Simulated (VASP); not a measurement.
# Ba4Bi3 (I-43d) in VASP: single point with r2SCAN

Aim: the single point of Ba4Bi3 with r2SCAN.

All numbers are computed with VASP 6.6.1; they aren't measurements. Logs are shortened: lines on timing, memory, paths and dates and some standing lists are left out, and cuts for length are marked.

## Step 1: The cell of the first run

Symmetry: I-43d, No. 220, cubic system. Conventional cell: a = 10.826 Å, b = 10.826 Å, c = 10.826 Å, α = 90.00°, β = 90.00°, γ = 90.00°. Within 4.7 Å of Ba (site symmetry 3) lie 6 Bi at 3.60 to 3.90 Å and 5 Ba at 4.17 to 4.69 Å. Bi (site symmetry -4) has 8 Ba at 3.60 to 3.90 Å within 4.7 Å.

## Step 2: Single point, r2SCAN

Input file POSCAR:

```
Ba4Bi3
1.0
   -5.4131128900      5.4131128900      5.4131128900
    5.4131128900     -5.4131128900      5.4131128900
    5.4131128900      5.4131128900     -5.4131128900
Ba Bi
8 6
Direct
    0.1416144716      0.1416144716      0.1416144716
    0.8583855284      0.5000000000      0.0000000000
    0.5000000000      0.0000000000      0.3583855284
    0.0000000000      0.8583855284      0.5000000000
    0.3583855284      0.5000000000      0.0000000000
    0.6416144716      0.6416144716      0.6416144716
    0.0000000000      0.3583855284      0.5000000000
    0.5000000000      0.0000000000      0.8583855284
    0.2500000000      0.6250000000      0.3750000000
    0.3750000000      0.2500000000      0.6250000000
    0.7500000000      0.8750000000      0.1250000000
    0.1250000000      0.7500000000      0.8750000000
    0.6250000000      0.3750000000      0.2500000000
    0.8750000000      0.1250000000      0.7500000000
```

Input file INCAR.step1:

```
SYSTEM = Ba4Bi3
ALGO = Normal
EDIFF = 1E-4
ENCUT = 520
GGA = PE
ISMEAR = -1
KPAR = 4
LASPH = .TRUE.
LCHARG = .FALSE.
LREAL = .FALSE.
LWAVE = .TRUE.
NBANDS = 98
NELM = 60
PREC = Accurate
SIGMA = 0.1
```

Input file INCAR.step2:

```
SYSTEM = Ba4Bi3
ALGO = Normal
EDIFF = 1E-6
ENCUT = 520
ISIF = 2
ISMEAR = -1
ISTART = 1
KPAR = 4
LASPH = .TRUE.
LCHARG = .FALSE.
LMIXTAU = .TRUE.
LREAL = .FALSE.
LWAVE = .FALSE.
METAGGA = R2SCAN
NBANDS = 98
NELM = 60
PREC = Accurate
SIGMA = 0.1
```

Input file KPOINTS:

```
k-points
0
G
  5 5 5
  0 0 0
```

Potentials or basis: VASP PAW PBE potentials, release 64 (Ba_sv, Bi_d).

On the command line:

```
$ cat potpaw_PBE.64/Ba_sv/POTCAR potpaw_PBE.64/Bi_d/POTCAR > POTCAR
$ cp INCAR.step1 INCAR
$ mpirun -np 4 vasp_std > vasp.out
$ cp INCAR.step2 INCAR
$ mpirun -np 4 vasp_std > vasp.out
```

OUTCAR:

```text
SYSTEM = Ba4Bi3
   EDIFF = 1E-6
   ENCUT = 520
   ISIF = 2
   ISMEAR = -1
   ISTART = 1
   LASPH = .TRUE.
   LREAL = .FALSE.
   METAGGA = R2SCAN
   NELM = 60
   PREC = Accurate

 ion  position               nearest neighbor table
   1  0.142  0.142  0.142-  11 3.60  12 3.60  14 3.60  10 3.90  13 3.90   9 3.90   5 4.17   3 4.17
                             7 4.17   6 4.69   6 4.69
   2  0.858  0.500  0.000-   9 3.60  12 3.60  14 3.60  11 3.90  13 3.90  10 3.90   4 4.17   6 4.17
                             8 4.17   5 4.69   5 4.69
   3  0.500  0.000  0.358-   9 3.60  10 3.60  14 3.60  13 3.90  11 3.90  12 3.90   1 4.17   7 4.17
                             5 4.17   8 4.69   8 4.69
   4  0.000  0.858  0.500-  11 3.60  10 3.60  14 3.60  12 3.90   9 3.90  13 3.90   6 4.17   8 4.17
                             2 4.17   7 4.69   7 4.69
   5  0.358  0.500  0.000-  10 3.60  11 3.60  13 3.60  12 3.90   9 3.90  14 3.90   1 4.17   3 4.17
                             7 4.17   2 4.69   2 4.69
   6  0.642  0.642  0.642-   9 3.60  10 3.60  13 3.60  12 3.90  11 3.90  14 3.90   4 4.17   2 4.17
                             8 4.17   1 4.69   1 4.69
   7  0.000  0.358  0.500-  12 3.60   9 3.60  13 3.60  10 3.90  11 3.90  14 3.90   1 4.17   5 4.17
                             3 4.17   4 4.69   4 4.69
   8  0.500  0.000  0.858-  11 3.60  12 3.60  13 3.60  14 3.90   9 3.90  10 3.90   2 4.17   6 4.17
                             4 4.17   3 4.69   3 4.69
   9  0.250  0.625  0.375-   2 3.60   3 3.60   6 3.60   7 3.60   5 3.90   1 3.90   4 3.90   8 3.90
[... 7 lines left out ...]
  13  0.625  0.375  0.250-   8 3.60   6 3.60   7 3.60   5 3.60   1 3.90   3 3.90   2 3.90   4 3.90

  14  0.875  0.125  0.750-   3 3.60   2 3.60   1 3.60   4 3.60   6 3.90   8 3.90   7 3.90   5 3.90

  LATTYP: Found a body centered cubic cell.
 ALAT       =    10.8262257800

  Lattice vectors:

 A1 = (  -5.4131128900,   5.4131128900,   5.4131128900)
 A2 = (   5.4131128900,  -5.4131128900,   5.4131128900)
 A3 = (   5.4131128900,   5.4131128900,  -5.4131128900)

Analysis of symmetry for initial positions (statically):
=====================================================================
 Subroutine PRICEL returns:
 Original cell was already a primitive cell.

 Routine SETGRP: Setting up the symmetry group for a
 body centered cubic supercell.

 Subroutine GETGRP returns: Found 24 space group operations
 (whereof  3 operations were pure point group operations)
 out of a pool of 48 trial point group operations.

The static configuration has the point symmetry C_3 .
 The point group associated with its full space group is T_d .

Analysis of symmetry for dynamics (positions and initial velocities):
=====================================================================
 Subroutine PRICEL returns:
 Original cell was already a primitive cell.

 Routine SETGRP: Setting up the symmetry group for a
 body centered cubic supercell.

 Subroutine GETGRP returns: Found 24 space group operations
 (whereof  3 operations were pure point group operations)
 out of a pool of 48 trial point group operations.

The dynamic configuration has the point symmetry C_3 .
 The point group associated with its full space group is T_d .

 Subroutine INISYM returns: Found 24 space group operations
 (whereof  3 operations are pure point group operations),
 and found     1 'primitive' translations

----------------------------------------------------------------------------------------

                                     Primitive cell

  volume of cell :     634.4556

  direct lattice vectors                    reciprocal lattice vectors
    -5.413112890  5.413112890  5.413112890     0.000000000  0.092368293  0.092368293
     5.413112890 -5.413112890  5.413112890     0.092368293  0.000000000  0.092368293
     5.413112890  5.413112890 -5.413112890     0.092368293  0.092368293  0.000000000

  length of vectors
     9.375786553  9.375786553  9.375786553     0.130628493  0.130628493  0.130628493

  position of ions in fractional coordinates (direct lattice)
     0.141614472  0.141614472  0.141614472
     0.858385528  0.500000000  0.000000000
     0.500000000  0.000000000  0.358385528
     0.000000000  0.858385528  0.500000000
     0.358385528  0.500000000  0.000000000
     0.641614472  0.641614472  0.641614472
     0.000000000  0.358385528  0.500000000
     0.500000000  0.000000000  0.858385528
     0.250000000  0.625000000  0.375000000
     0.375000000  0.250000000  0.625000000
     0.750000000  0.875000000  0.125000000
[... 38 lines left out ...]

  Shift w.r.t. Gamma in fractional coordinates (k-lattice)
     0.000000000  0.000000000  0.000000000

 Subroutine IBZKPT returns following result:
 ===========================================

 Found     10 irreducible k-points:

 Following reciprocal coordinates:
            Coordinates               Weight
  0.000000  0.000000  0.000000      1.000000
  0.200000  0.000000  0.000000     12.000000
  0.400000  0.000000  0.000000     12.000000
  0.200000  0.200000  0.000000     24.000000
  0.400000  0.200000  0.000000     24.000000
  0.200000  0.200000  0.200000      8.000000
 -0.200000  0.200000  0.200000      6.000000
 -0.400000  0.400000  0.200000     24.000000
 -0.400000 -0.400000  0.200000      8.000000
 -0.400000  0.400000  0.400000      6.000000
   k-points           NKPTS =     10   k-points in BZ     NKDIM =     10   number of bands    NBANDS=     98
   number of dos      NEDOS =    301   number of ions     NIONS =     14
   total plane-waves  NPLWV = 343000
   dimension x,y,z NGX =    70 NGY =   70 NGZ =   70
   dimension x,y,z NGXF=   140 NGYF=  140 NGZF=  140
   ions per type =               8   6
   NGX,Y,Z   is equivalent  to a cutoff of  12.41, 12.41, 12.41 a.u.
   NGXF,Y,Z  is equivalent  to a cutoff of  24.82, 24.82, 24.82 a.u.
 SYSTEM =  Ba4Bi3
   PREC   = accura    normal or accurate (medium, high low for compatibility)
   ISTART =      1    job   : 0-new  1-cont  2-samecut
   ICHARG =      0    charge: 1-file 2-atom 10-const
   ISPIN  =      1    spin polarized calculation?
   LNONCOLLINEAR =      F non collinear calculations
   LSORBIT =      F    spin-orbit coupling
   LASPH  =      T    aspherical Exc in radial PAW
   ENCUT  =  520.0 eV  38.22 Ry    6.18 a.u.  17.43 17.43 17.43*2*pi/ulx,y,z
   NELM   =     60;   NELMIN=  2; NELMDL=  0     # of ELM steps
   EDIFF  = 0.1E-05   stopping-criterion for ELM
   LREAL  =      F    real-space projection
   EDIFFG = 0.1E-04   stopping-criterion for IOM
   NSW    =      0    number of steps for IOM
   IBRION =     -1    ionic relax: 0-MD 1-quasi-New 2-CG
   NFREE  =      0    steps in history (QN), initial steepest desc. (CG)
   ISIF   =      2    stress and relaxation
   ISYM   =      2    0-nonsym 1-usesym 2-fastsym
   POTIM  = 0.5000    time-step for ionic-motion
   TEBEG  =    0.0;   TEEND  =   0.0 temperature during run
   PSTRESS=    0.0 pullay stress
   NELECT =     170.0000    total number of electrons
   NUPDOWN=      -1.0000    fix difference up-down
   EMIN   =  10.00;   EMAX   =-10.00  energy-range for DOS
   EFERMI =   0.00;   METHOD = LEGACY
   ISMEAR =    -1;   SIGMA  =   0.10  broadening in eV -4-tet -1-fermi 0-gaus
   EFERMI_NEDOS =   21; number of points for ismear=-14 and -15
   IALGO  =     38    algorithm
   IMIX   =      4    mixing-type and parameters
     AMIX     =   0.40;   BMIX     =  1.00
     AMIX_MAG =   1.60;   BMIX_MAG =  1.00
  volume/ion in A,a.u.               =      45.32       305.82
  Fermi-wavevector in a.u.,A,eV,Ry     =   1.055417  1.994449 15.155596  1.113905
  Thomas-Fermi vector in A             =   2.190614
   LORBIT       =      0    0 simple, 1 ext, 2 COOP (PROOUT), +10 PAW based schemes
   METAGGA = R2SCAN    functional components
   LHFCALC =     F    Hartree Fock is set to
   AEXX    =    0.0000 exact exchange contribution
   IVDW    =     0    specifies the selected vdW correction
   LEPSILON=     F    determine dielectric tensor
   LRPA    =     F    only Hartree local field effects (RPA)
 non-spin polarized calculation
  energy-cutoff  :      520.00
  volume of cell :      634.46
 maximum number of plane-waves:     17117
 NGX is ok and might be reduce to    70
   NGX = 35   NGY = 35   NGZ = 35

 number of electron     170.0000007 magnetization

 Free energy of the ion-electron system (eV)
  ---------------------------------------------------
  ext. energy  EPLUGINS =         0.00000000
  ---------------------------------------------------
  free energy    TOTEN  =      -578.50614933 eV

  energy without entropy =     -578.14119056  energy(sigma->0) =     -578.32366995

 E-fermi :   2.6683     XC(G=0):  -8.8708

 val. band max:        2.6410352830   @ k =   0.2000   0.2000   0.0000
 cond. band min:       2.6898220849   @ k =   0.2000   0.2000   0.0000
 fundamental gap:      0.0487868019
 Fermi energy:         2.6682765248

 k-point     1 :       0.0000    0.0000    0.0000
  band No.  band energies     occupation
      1     -26.1696      2.00000
      2     -26.1555      2.00000
      3     -26.1323      2.00000
      4     -26.1323      2.00000
      5     -26.1323      2.00000
      6     -26.1269      2.00000
[... 989 lines left out ...]
     96       5.8791      0.00000
     97       5.9212      0.00000
 [bands above 97 left out]

------------------------ aborting loop because EDIFF is reached ----------------------------------------

  FORCE on cell =-STRESS in cart. coord.  units (eV):
  Direction    XX          YY          ZZ          XY          YZ          ZX
  --------------------------------------------------------------------------------------
  -------------------------------------------------------------------------------------
  Total       -2.9589127     -2.9589127     -2.9589127     -0.0000000     -0.0000000      0.0000000
  in kB       -7.4720796     -7.4720796     -7.4720796     -0.0000000     -0.0000000      0.0000000
  external PRESSURE =      -7.4720796 kB  Pullay stress =       0.0000000 kB

 VOLUME and BASIS-vectors are now :
 -----------------------------------------------------------------------------
  energy-cutoff  :      520.00
  volume of cell :      634.46
      direct lattice vectors                 reciprocal lattice vectors
    -5.413112890  5.413112890  5.413112890     0.000000000  0.092368293  0.092368293
     5.413112890 -5.413112890  5.413112890     0.092368293  0.000000000  0.092368293
     5.413112890  5.413112890 -5.413112890     0.092368293  0.092368293  0.000000000

 POSITION                                       TOTAL-FORCE (eV/Angst)
 -----------------------------------------------------------------------------------
      0.76658      0.76658      0.76658         0.001375      0.001375      0.001375
     -1.93998      1.93998      7.35309         0.001375     -0.001375     -0.001375
     -0.76658      4.64654      0.76658        -0.001375     -0.001375      0.001375
      7.35309     -1.93998      1.93998        -0.001375      0.001375     -0.001375
      0.76658     -0.76658      4.64654         0.001375     -0.001375     -0.001375
      3.47313      3.47313      3.47313         0.001375      0.001375      0.001375
      4.64654      0.76658     -0.76658        -0.001375      0.001375     -0.001375
      1.93998      7.35309     -1.93998        -0.001375     -0.001375      0.001375
      4.05983     -0.00000      2.70656        -0.000000      0.000000      0.000000
      2.70656      4.05983     -0.00000        -0.000000      0.000000      0.000000
      1.35328     -0.00000      8.11967        -0.000000      0.000000      0.000000
      8.11967      1.35328      0.00000        -0.000000      0.000000      0.000000
     -0.00000      2.70656      4.05983        -0.000000      0.000000      0.000000
      0.00000      8.11967      1.35328        -0.000000      0.000000      0.000000
 -----------------------------------------------------------------------------------
    total drift:                                0.000000      0.000000      0.000000

  FREE ENERGIE OF THE ION-ELECTRON SYSTEM (eV)
  ---------------------------------------------------
  free  energy   TOTEN  =      -578.5061493317 eV

  energy  without entropy=     -578.1411905642  energy(sigma->0) =     -578.32366995
```

It took 24 min on 4 MPI ranks of Intel Xeon Platinum 8259CL at 2.50GHz (Skylake/Cascade Lake), shared host; peak memory 1.1 GiB.

What came out:

| Property | Result |
| --- | --- |
| Free energy | -578.5061 eV |
| Pressure | -0.7 GPa |
| Band gap on the k mesh | zero (bands 85 and 86 overlap by 0.59 eV) |

Forces in eV/Å, atoms in the order of the input:
```
Ba   0.001  0.001  0.001
Ba   0.001 -0.001 -0.001
Ba  -0.001 -0.001  0.001
Ba  -0.001  0.001 -0.001
Ba   0.001 -0.001 -0.001
Ba   0.001  0.001  0.001
Ba  -0.001  0.001 -0.001
Ba  -0.001 -0.001  0.001
Bi   0.000  0.000  0.000
Bi   0.000  0.000  0.000
Bi   0.000  0.000  0.000
Bi   0.000  0.000  0.000
Bi   0.000  0.000  0.000
Bi   0.000  0.000  0.000
```

Caveat: the PAW data sets were made with another functional, which shifts forces and pressure a little; spin-orbit coupling is left out, which moves the levels of the heavy elements.

The gap in the log of VASP goes by the Fermi energy; the results here count the filled bands.